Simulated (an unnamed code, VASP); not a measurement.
# Cross-check of S2O5F2 (P-42_1c) between VASP and the unnamed code

Aim: how closely do two programs agree when they are given the same cell, functional and k mesh? Of the first pair: The structure shown is the start of the unnamed-code relaxation below; VASP solves that cell, so the two are compared at the walk's first step.

Method: plane waves, with VASP 6.6.1 beside it; PBEsol, in the unnamed code.

### Step 1. Starting point

Symmetry: P-42_1c, No. 114, tetragonal system. The conventional cell has a = 7.494 Å, b = 7.494 Å, c = 9.249 Å, α = 90.00°, β = 90.00°, γ = 90.00°. Nearest to S lie 3 O at 1.40 to 1.62 Å and 1 F at 1.55 Å. Nearest to O lie 1 S at 1.40 Å. O has 2 S at 1.62 Å nearest. Nearest to F lie 1 S at 1.55 Å. Farther neighbours and most contacts between anions are not listed.

### Step 2. The unnamed code: relaxation, PBEsol

The unnamed code runs on its PAW soft_1 files.

The two programs are compared at the cell with which this relaxation starts, whose forces are those of its first step.

input.yaml

```yaml
crystal:
  lattice:
    - [7.4942068, 0.0, 0.0]
    - [0.0, 7.4942068, 0.0]
    - [0.0, 0.0, 9.2494986]
  atoms:
    - { symbol: S, position: [0.57840163, 0.17387936, 0.63576761] }
    - { symbol: S, position: [0.42159837, 0.82612064, 0.63576761] }
    - { symbol: S, position: [0.32612064, 0.92159837, 0.13576761] }
    - { symbol: S, position: [0.82612064, 0.57840163, 0.36423239] }
    - { symbol: S, position: [0.17387936, 0.42159837, 0.36423239] }
    - { symbol: S, position: [0.92159837, 0.67387936, 0.86423239] }
    - { symbol: S, position: [0.07840163, 0.32612064, 0.86423239] }
    - { symbol: S, position: [0.67387936, 0.07840163, 0.13576761] }
    - { symbol: O, position: [0.52487326, 0.79078431, 0.51243742] }
    - { symbol: O, position: [0.38575749, 0.70459844, 0.747024] }
    - { symbol: O, position: [0.20459844, 0.88575749, 0.247024] }
    - { symbol: O, position: [0.70459844, 0.61424251, 0.252976] }
    - { symbol: O, position: [0.29540156, 0.38575749, 0.252976] }
    - { symbol: O, position: [0.88575749, 0.79540156, 0.752976] }
    - { symbol: O, position: [0.11424251, 0.20459844, 0.752976] }
    - { symbol: O, position: [0.79540156, 0.11424251, 0.247024] }
    - { symbol: O, position: [0.5, 0.0, 0.2183477] }
    - { symbol: O, position: [0.0, 0.5, 0.7816523] }
    - { symbol: O, position: [0.0, 0.5, 0.2816523] }
    - { symbol: O, position: [0.5, 0.0, 0.7183477] }
    - { symbol: O, position: [0.70921569, 0.97512674, 0.01243742] }
    - { symbol: O, position: [0.47512674, 0.20921569, 0.51243742] }
    - { symbol: O, position: [0.02487326, 0.70921569, 0.98756258] }
    - { symbol: O, position: [0.20921569, 0.52487326, 0.48756258] }
    - { symbol: O, position: [0.79078431, 0.47512674, 0.48756258] }
    - { symbol: O, position: [0.29078431, 0.02487326, 0.01243742] }
    - { symbol: O, position: [0.97512674, 0.29078431, 0.98756258] }
    - { symbol: O, position: [0.61424251, 0.29540156, 0.747024] }
    - { symbol: F, position: [0.59343382, 0.25759447, 0.08459867] }
    - { symbol: F, position: [0.25759447, 0.40656618, 0.91540133] }
    - { symbol: F, position: [0.74240553, 0.59343382, 0.91540133] }
    - { symbol: F, position: [0.09343382, 0.24240553, 0.41540133] }
    - { symbol: F, position: [0.90656618, 0.75759447, 0.41540133] }
    - { symbol: F, position: [0.40656618, 0.74240553, 0.08459867] }
    - { symbol: F, position: [0.24240553, 0.90656618, 0.58459867] }
    - { symbol: F, position: [0.75759447, 0.09343382, 0.58459867] }
basis:
  ecutwfc: 420
  xc_grid: 2
hamiltonian:
  xc: pbesol
  pseudopotentials: { kind: paw, paw: { folder: soft_1 }, xc_functional: pbe }
kpoints:
  mp_grid: { grid: [4, 4, 3] }
scf:
  occupations: { method: fermi_dirac, width: 0.01 }
  max_iter: 150
output:
  forces: true
  stress: true
relax:
  f_tol: 0.01
  max_steps: 60
  cell: {}
checkpoint:
  write: "../pbesol.run"
  compress: false
  write_wavefunctions: false
  write_every: 100000
```

On the command line:

```console
$ dft run input.yaml --threads 4 --pin off --max-ram 7536MiB --backend cpu --events-out ev --progress --plain --runs-dir out
```

Numbers of over 12 decimals in the logs are rounded to 6 here.

Output:

```text
Engine: dft, aarch64-unknown-linux-gnu
Pseudopotentials: kind: paw
Pseudopotential: S, paw, valence charge 6, recommended cutoff 420 eV (normal), soft_1/S.paw
Pseudopotential: O, paw, valence charge 6, recommended cutoff 420 eV (normal), soft_1/O.paw
Pseudopotential: F, paw, valence charge 7, recommended cutoff 420 eV (normal), soft_1/F.paw
Functional definition: PBEsol
  exchange = pbesol_x
  correlation = pbesol_c
Crystal: 36 atoms, lattice volume = 519.481 Å³
Basis set: ecut = 420 eV, 10167 PW (Γ), exchange–correlation on 108×108×128 points (8 copies of the dense FFT grid, shifted against one another)
Bands: 148, of which v1, the nominal top of the filled ones, is band 112 counted from 1 (111 counted from 0)
Symmetry: 8 space group operations
Space group: P-421c (ITA 114), of the structure as read, at distance tolerance 8.0e-5 Å
k-points: 12 of 48 (time reversal used)
Non-local potential: S, projectors of the file, l = 0: 2, l = 1: 2, l = 2: 1
Non-local potential: O, projectors of the file, l = 0: 2, l = 1: 2, l = 2: 1
Non-local potential: F, projectors of the file, l = 0: 2, l = 1: 2, l = 2: 1
PAW form: soft (Blöchl's): semilocal exchange-correlation on the pseudo side does not see the compensation charge
PAW frozen core: S, regenerated for the run's functional, and the local potential with it (the file was generated under x = pbe(κ = 0.804, μ = 0.219515), c = pbe(β = 0.066725))
PAW frozen core: O, regenerated for the run's functional, and the local potential with it (the file was generated under x = pbe(κ = 0.804, μ = 0.219515), c = pbe(β = 0.066725))
PAW frozen core: F, regenerated for the run's functional, and the local potential with it (the file was generated under x = pbe(κ = 0.804, μ = 0.219515), c = pbe(β = 0.066725))
PAW one-centre angular grid: S, 110 points (default); XC on 64 Gauss nodes
PAW one-centre angular grid: O, 110 points (default); XC on 64 Gauss nodes
PAW one-centre angular grid: F, 110 points (default); XC on 64 Gauss nodes
Initial density: superposition of atomic densities (chi_scale 0.1, normalization cell, long waves kept (reshape's long-wave potential 0.45 eV rms))
Initial wavefunctions: pseudopotential atomic-orbital guess
Functional: x = pbesol(κ = 0.804, μ = 0.123457), c = pbesol(β = 0.046)
SCF iter   1: F=—  HF=-24707.468624 eV  |F-HF|=—  |Δ(HF+E_count)|=         —  Δρ=1.51e-1  dr2=1.09e2  ethr=3.10e-3  ⟨swp⟩=6.0  Hψ=8532  notcnv=0  defer=115
preconditioner: auto → Resta (q_TF=auto, 2.371 Å⁻¹)  ε∞=2.9  [insulator: Δε(μ)=5.583 eV  Ē_g=17.708 eV  σ=0.010 eV  W_gap=1.00  n_scr=126 (ndim 8)  ℏωp=24.4 eV  f_vac=0.173  D(μ)=0.00/eV (n_scr^D=0)  ε∞_Penn≈2.9]
SCF iter   2: F=—  HF=-24679.494903 eV  |F-HF|=—  |Δ(HF+E_count)|=    2.80e1  Δρ=6.32e-2  dr2=8.47e0  ethr=3.10e-3  ⟨swp⟩=4.9  Hψ=4147  notcnv=0  defer=382
SCF iter   3: F=—  HF=-24677.457954 eV  |F-HF|=—  |Δ(HF+E_count)|=    2.04e0  Δρ=2.48e-2  dr2=2.01e0  ethr=3.10e-3  ⟨swp⟩=2.0  Hψ=3060  notcnv=0  defer=382
SCF iter   4: F=—  HF=-24676.901621 eV  |F-HF|=—  |Δ(HF+E_count)|=   5.56e-1  Δρ=1.02e-2  dr2=3.50e-1  ethr=8.99e-4  ⟨swp⟩=4.0  Hψ=2478  notcnv=0  defer=382
SCF iter   5: F=—  HF=-24676.821554 eV  |F-HF|=—  |Δ(HF+E_count)|=   8.01e-2  Δρ=1.94e-3  dr2=2.30e-2  ethr=1.56e-4  ⟨swp⟩=3.0  Hψ=3452  notcnv=0  defer=384
SCF iter   6: F=—  HF=-24676.824955 eV  |F-HF|=—  |Δ(HF+E_count)|=   3.40e-3  Δρ=9.61e-4  dr2=4.08e-3  ethr=1.03e-5  ⟨swp⟩=3.6  Hψ=3381  notcnv=0  defer=384
SCF iter   7: F=—  HF=-24676.824840 eV  |F-HF|=—  |Δ(HF+E_count)|=   1.15e-4  Δρ=2.60e-4  dr2=2.90e-4  ethr=1.82e-6  ⟨swp⟩=2.0  Hψ=2756  notcnv=0  defer=384
SCF iter   8: F=—  HF=-24676.824987 eV  |F-HF|=—  |Δ(HF+E_count)|=   1.47e-4  Δρ=1.73e-4  dr2=1.21e-4  ethr=1.30e-7  ⟨swp⟩=3.0  Hψ=2762  notcnv=0  defer=384
SCF iter   9: F=—  HF=-24676.824982 eV  |F-HF|=—  |Δ(HF+E_count)|=   4.58e-6  Δρ=5.82e-5  dr2=1.58e-5  ethr=5.39e-8  ⟨swp⟩=2.3  Hψ=2989  notcnv=0  defer=384
SCF iter  10: F=—  HF=-24676.825387 eV  |F-HF|=—  |Δ(HF+E_count)|=   4.05e-4  Δρ=1.14e-5  dr2=6.62e-7  ethr=7.07e-9  ⟨swp⟩=2.1  Hψ=2690  notcnv=0  defer=384
SCF iter  11: F=-24676.825388 eV  HF=-24676.825388 eV  |F-HF|=1.88e-8  |Δ(HF+E_count)|=   8.09e-7  Δρ=4.54e-6  dr2=8.01e-8  ethr=4.46e-11  ⟨swp⟩=6.0  Hψ=7373  notcnv=0
SCF 1 converged in 11 iterations: F = -24676.825388 eV  dr2 = 8.01e-8
  greatest PAW one-centre occupation: 0.936 electrons in one spin orbital (limit 2), on the F atom at site 35 (counted from 0), in its partial waves of l = 0
relax step   1: F+E_penalty+E_count = -24676.82538777 eV  Δ(F+E_penalty+E_count) = +0.000e0 eV  max|allowed force component| = 9.358e-1 eV/Å  Δτ_max = 0.0000 Å  P = +4.283 GPa  Ω = 519.481 Å³  (11 SCF iters, dr2 threshold 1.00e-7 eV, accepted)
[...]
relax step  23: F+E_penalty+E_count = -24677.25202587 eV  Δ(F+E_penalty+E_count) = +6.651e-3 eV  max|allowed force component| = 4.215e-3 eV/Å  Δτ_max = 0.0056 Å  P = +0.007 GPa  Ω = 635.394 Å³  energy of the carried Pulay correction = -7.158e-3 eV  (8 SCF iters, dr2 threshold 6.30e-9 eV, accepted)
[...]
relax step  24: F+E_penalty+E_count = -24677.25934394 eV  Δ(F+E_penalty+E_count) = -7.318e-3 eV  max|allowed force component| = 4.113e-3 eV/Å  Δτ_max = 0.0000 Å  P = +0.011 GPa  Ω = 635.394 Å³  stress off target by 4.45e-2 GPa  SCF on the basis re-selected at this cell (its energy is not comparable with the rows above)  (6 SCF iters)
basis re-selected at this cell: Δ(F+E_penalty+E_count) = -7.318e-3 eV, ΔP = +0.004 GPa vs the last step (what re-selecting the basis moved, of the pressure what is left beyond the Pulay correction that the steps carried, after the strain that the cell walked since its last selection, with what the two solves' SCF thresholds leave and, on support functions, any second-order correction that the steps lacked; it is no m [...]
SCF converged after 6 iterations
Free energy (F): -24677.259344 eV
Harris-Foulkes:  -24677.259344 eV  (|F-HF|=6.18e-11)
Internal energy: -24677.259344 eV  (E = F + TS)
E sigma→0 (E₀):  -24677.259344 eV
Fermi energy:    1.034579 eV
--- Per-component energies (eV) ---
  E_band       = -2183.413556
  E_kinetic    = 5864.134834
  E_local      = -21052.276072  (includes V_loc(G=0)·N_el)
  E_nonlocal   = 2006.842300
  E_hartree    = 7885.232516
  E_xc         = -2716.402323
  E_vxc        = -3246.001593  (∫ρ·V_xc dr)
  E_paw        = -9461.657852  (= ΣΔE_a)
  E_vpaw       = -1526.599158  (= ΣTr[D̂ρ^β])
  E_aug_tail   = 0.020826  (compensation charges beyond the density's cutoff)
  E_ewald      = -7204.694468
  E_core_change = 1.540895  (= ΣΔE_core)
  E_smearing   = -0.000000  (= −TS)
  E_closure    = -0.000000  (closes the sum)
  Σ components = -24677.259344   (vs F -24677.259344, Δ=0.00e0)
--- Forces (eV/Å), atoms counted from 1 ---
  atom   1  S      0.00167797    -0.00151947     0.00116486
  atom   2  S     -0.00167797     0.00151947     0.00116486
  atom   3  S      0.00151947    -0.00167797     0.00116486
  atom   4  S      0.00151947     0.00167797    -0.00116486
  atom   5  S     -0.00151947    -0.00167797    -0.00116486
  atom   6  S     -0.00167797    -0.00151947    -0.00116486
  atom   7  S      0.00167797     0.00151947    -0.00116486
  atom   8  S     -0.00151947     0.00167797     0.00116486
  atom   9  O      0.00280679    -0.00002185    -0.00411334
  atom  10  O     -0.00102326    -0.00122189     0.00211807
  atom  11  O     -0.00122189    -0.00102326     0.00211807
  atom  12  O     -0.00122189     0.00102326    -0.00211807
  atom  13  O      0.00122189    -0.00102326    -0.00211807
  atom  14  O     -0.00102326     0.00122189    -0.00211807
  atom  15  O      0.00102326    -0.00122189    -0.00211807
  atom  16  O      0.00122189     0.00102326     0.00211807
  atom  17  O      0.00000000     0.00000000     0.00046020
  atom  18  O      0.00000000     0.00000000    -0.00046020
  atom  19  O     -0.00000000    -0.00000000    -0.00046020
  atom  20  O     -0.00000000    -0.00000000     0.00046020
  atom  21  O      0.00002185    -0.00280679    -0.00411334
  atom  22  O     -0.00280679     0.00002185    -0.00411334
  atom  23  O      0.00280679     0.00002185     0.00411334
  atom  24  O      0.00002185     0.00280679     0.00411334
[...]
atom  29  F     -0.00001760     0.00014442     0.00031418
  atom  30  F      0.00014442     0.00001760    -0.00031418
  atom  31  F     -0.00014442    -0.00001760    -0.00031418
  atom  32  F     -0.00001760    -0.00014442    -0.00031418
  atom  33  F      0.00001760     0.00014442    -0.00031418
  atom  34  F      0.00001760    -0.00014442     0.00031418
  atom  35  F     -0.00014442     0.00001760     0.00031418
  atom  36  F      0.00014442    -0.00001760     0.00031418
  max |Σ_I F_I| component: 2.93e-18 eV/Å
--- Stress (GPa, compression-positive) ---
       -0.005509       0.000000       0.000000
        0.000000      -0.005509      -0.000000
        0.000000      -0.000000       0.044473
  P = ⅓ Tr σ = 0.0112 GPa (0.112 kbar)
--- Relaxed structure (19 steps of the walk, 18 accepted, 5 SCFs on fresh bases) ---
  F+E_penalty+E_count = -24677.25934394 eV   max|allowed force component| = 4.113e-3 eV/Å   (the final SCF, on the basis selected at the relaxed cell)
  cell:  # Å, volume = 635.3936 Å³
    - [7.934702, 0, -3.1174944671471536e-17]
    - [0, 7.934702, 0]
    - [-3.8476734735136156e-17, 0, 10.092102]
  atoms:
    - { symbol: S, position: [0.573532, 0.165459, 0.631983] }
    - { symbol: S, position: [0.426468, 0.834541, 0.631983] }
    - { symbol: S, position: [0.334541, 0.926468, 0.131983] }
    - { symbol: S, position: [0.834541, 0.573532, 0.368017] }
    - { symbol: S, position: [0.165459, 0.426468, 0.368017] }
    - { symbol: S, position: [0.926468, 0.665459, 0.868017] }
    - { symbol: S, position: [0.073532, 0.334541, 0.868017] }
    - { symbol: S, position: [0.665459, 0.073532, 0.131983] }
    - { symbol: O, position: [0.524324, 0.801352, 0.517144] }
    - { symbol: O, position: [0.392821, 0.717469, 0.734614] }
    - { symbol: O, position: [0.217469, 0.892821, 0.234614] }
    - { symbol: O, position: [0.717469, 0.607179, 0.265386] }
    - { symbol: O, position: [0.282531, 0.392821, 0.265386] }
    - { symbol: O, position: [0.892821, 0.782531, 0.765386] }
    - { symbol: O, position: [0.107179, 0.217469, 0.765386] }
    - { symbol: O, position: [0.782531, 0.107179, 0.234614] }
    - { symbol: O, position: [0.5, 0, 0.209550] }
    - { symbol: O, position: [-2.1428973666227462e-19, 0.5, 0.790450] }
    - { symbol: O, position: [-2.142897366622205e-19, 0.5, 0.290450] }
    - { symbol: O, position: [0.5, 0, 0.709550] }
    - { symbol: O, position: [0.698648, 0.975676, 0.017144] }
    - { symbol: O, position: [0.475676, 0.198648, 0.517144] }
    - { symbol: O, position: [0.024324, 0.698648, 0.982856] }
    - { symbol: O, position: [0.198648, 0.524324, 0.482856] }
    - { symbol: O, position: [0.801352, 0.475676, 0.482856] }
    - { symbol: O, position: [0.301352, 0.024324, 0.017144] }
    - { symbol: O, position: [0.975676, 0.301352, 0.982856] }
    - { symbol: O, position: [0.607179, 0.282531, 0.734614] }
    - { symbol: F, position: [0.589100, 0.244412, 0.085916] }
    - { symbol: F, position: [0.244412, 0.410900, 0.914084] }
    - { symbol: F, position: [0.755588, 0.589100, 0.914084] }
    - { symbol: F, position: [0.089100, 0.255588, 0.414084] }
    - { symbol: F, position: [0.910900, 0.744412, 0.414084] }
    - { symbol: F, position: [0.410900, 0.755588, 0.085916] }
    - { symbol: F, position: [0.255588, 0.910900, 0.585916] }
    - { symbol: F, position: [0.744412, 0.089100, 0.585916] }
```

The job ended after 11 min (4 threads of Arm Neoverse V2, shared host; peak memory 2.2 GiB).

In the SCF lines HF is the Harris–Foulkes energy and dr2 the Hartree energy of the density residual, in eV; the loop may stop once dr2 is under the threshold and the program's other checks hold. Hψ counts applications of the Hamiltonian.

### Step 3. VASP: single point, PBEsol, start cell, pair 1

The same cell, functional, mesh and smearing now go to VASP, with its own data sets.

Lines of VASP's logs that name or quote its potential files are left out.

INCAR

```
SYSTEM = S2O5F2
PREC = Accurate
ENCUT = 520
EDIFF = 1E-06
NELM = 120
ISMEAR = -1
SIGMA = 0.01
LREAL = Auto
ALGO = Normal
GGA = PS
NBANDS = 140
LORBIT = 11
LWAVE = .FALSE.
LCHARG = .FALSE.
ISIF = 2
LASPH = .TRUE.
GGA_COMPAT = .FALSE.
EFERMI = MIDGAP
KPAR = 4
```

POSCAR

```
S2O5F2
1.0
    7.4942070000      0.0000000000      0.0000000000
    0.0000000000      7.4942070000      0.0000000000
    0.0000000000      0.0000000000      9.2494990000
S O F
8 20 8
Direct
    0.5784015574      0.1738792711      0.6357676237
    0.4215983092      0.8261205956      0.6357676237
    0.3261205956      0.9215983092      0.1357676237
    0.8261205956      0.5784015574      0.3642323763
    0.1738792711      0.4215983092      0.3642323763
    0.9215983092      0.6738792710      0.8642323763
    0.0784015574      0.3261205956      0.8642323763
    0.6738792710      0.0784015574      0.1357676237
    0.5248732121      0.7907842351      0.5124374304
    0.3857574257      0.7045983651      0.7470240010
    0.2045983651      0.8857574257      0.2470240010
    0.7045983651      0.6142424409      0.2529759990
    0.2954015015      0.3857574257      0.2529759990
    0.8857574257      0.7954015015      0.7529759990
    0.1142424409      0.2045983651      0.7529759990
    0.7954015015      0.1142424409      0.2470240010
    0.4999999333      0.9999999333      0.2183476910
    0.9999999333      0.4999999333      0.7816523090
    0.9999999333      0.4999999333      0.2816523090
    0.4999999333      0.9999999333      0.7183476910
    0.7092156315      0.9751266545      0.0124374304
    0.4751266545      0.2092156315      0.5124374304
    0.0248732121      0.7092156315      0.9875625696
    0.2092156315      0.5248732121      0.4875625696
    0.7907842351      0.4751266545      0.4875625696
    0.2907842351      0.0248732121      0.0124374304
    0.9751266545      0.2907842351      0.9875625696
    0.6142424409      0.2954015015      0.7470240010
    0.5934337683      0.2575943993      0.0845986902
    0.2575943993      0.4065660983      0.9154013098
    0.7424054674      0.5934337683      0.9154013098
    0.0934337683      0.2424054674      0.4154013098
    0.9065660983      0.7575943993      0.4154013098
    0.4065660983      0.7424054674      0.0845986902
    0.2424054674      0.9065660983      0.5845986902
    0.7575943993      0.0934337683      0.5845986902
```

KPOINTS

```
Automatic mesh
0
Gamma
4 4 3
0 0 0
```

Potentials, in the order of the species: S, O and F (PBE family, release 64).

On the command line:

```console
$ mpirun -np 4 vasp_std
```

Output:

```text
[banner, memory and clock lines left out]
running    4 mpi-ranks, on    1 nodes
[...]
|                                                                             |
|               ----> ADVICE to this user running VASP <----                  |
|                                                                             |
|     You enforced a specific xc type in the INCAR file but a different       |
|     [... a line on the potential file left out ...]
|     I HOPE YOU KNOW WHAT YOU ARE DOING!                                     |
|                                                                             |

 LDA part: xc-table for (Slater+PW92), standard interpolation
 POSCAR, INCAR and KPOINTS ok, starting setup
[...]
entering main loop
       N       E                     dE             d eps       ncg     rms          rms(c)
DAV:   1     0.175143234101E+04    0.17514E+04   -0.12296E+05  3408   0.150E+03
DAV:   2    -0.107178555169E+03   -0.18586E+04   -0.18169E+04  4060   0.364E+02
DAV:   3    -0.233508431967E+03   -0.12633E+03   -0.12536E+03  4000   0.102E+02
DAV:   4    -0.235761686416E+03   -0.22533E+01   -0.22344E+01  4168   0.142E+01
[...]
DAV:  13    -0.204443354100E+03   -0.37075E-04   -0.50318E-05  3928   0.225E-02    0.100E-02
DAV:  14    -0.204443357164E+03   -0.30634E-05   -0.67598E-06  3928   0.961E-03    0.441E-03
DAV:  15    -0.204443357524E+03   -0.35991E-06   -0.61483E-07  2144   0.450E-03
   1 F= -.20444336E+03 E0= -.20444336E+03  d E =0.000000E+00
```

Parts of OUTCAR (step 3):

```text
  Total        8.7104852      8.7104852     14.0089004      0.0000000      0.0000000      0.0000000
  in kB       26.8647839     26.8647839     43.2060984      0.0000000      0.0000000      0.0000000
  external PRESSURE =      32.3118888 kB  Pullay stress =       0.0000000 kB

 POSITION                                       TOTAL-FORCE (eV/Angst)
 -----------------------------------------------------------------------------------
      4.33466      1.30309      5.88053         0.036769     -0.323270     -0.010053
      3.15954      6.19112      5.88053        -0.036769      0.323270     -0.010053
      2.44402      6.90665      1.25578         0.323270     -0.036769     -0.010053
      6.19112      4.33466      3.36897         0.323270      0.036769      0.010053
      1.30309      3.15954      3.36897        -0.323270     -0.036769      0.010053
      6.90665      5.05019      7.99372        -0.036769     -0.323270      0.010053
      0.58756      2.44402      7.99372         0.036769      0.323270      0.010053
      5.05019      0.58756      1.25578        -0.323270      0.036769     -0.010053
      3.93351      5.92630      4.73979         0.422955     -0.159222     -0.636103
      2.89095      5.28041      6.90960        -0.152793     -0.502235      0.591207
      1.53330      6.63805      2.28485        -0.502235     -0.152793      0.591207
      5.28041      4.60326      2.33990        -0.502235      0.152793     -0.591207
      2.21380      2.89095      2.33990         0.502235     -0.152793     -0.591207
      6.63805      5.96090      6.96465        -0.152793      0.502235     -0.591207
[...]
-----------------------------------------------------------------------------------
    total drift:                                0.016614      0.005529      0.000000

  FREE ENERGIE OF THE ION-ELECTRON SYSTEM (eV)
  ---------------------------------------------------
  free  energy   TOTEN  =      -204.4433575236 eV

  energy  without entropy=     -204.4433575236  energy(sigma->0) =     -204.44335752

[... 3 further parts left out ...]
[key lines of the parts left out:]
E-fermi :   1.0196
```

The run ends at a pressure of 3.23 GPa, with forces up to 0.79 eV/Å.

[end of part 1 of 2]

[Lines on the potential files, build, host, timing and source positions are cut from VASP's logs without a mark.]

[Logs are printed without paths, hosts, clocks, repeated set-up lines and the standing remarks that a program may print on its own settings, such as how far it seeks lower states.]

[Hosts, paths, dates, database ids (printed as entryN), source tags and the programs' standing remarks are cut or masked in the printed files.]

[VASP runs that did not converge can be left out without a line of their own.]
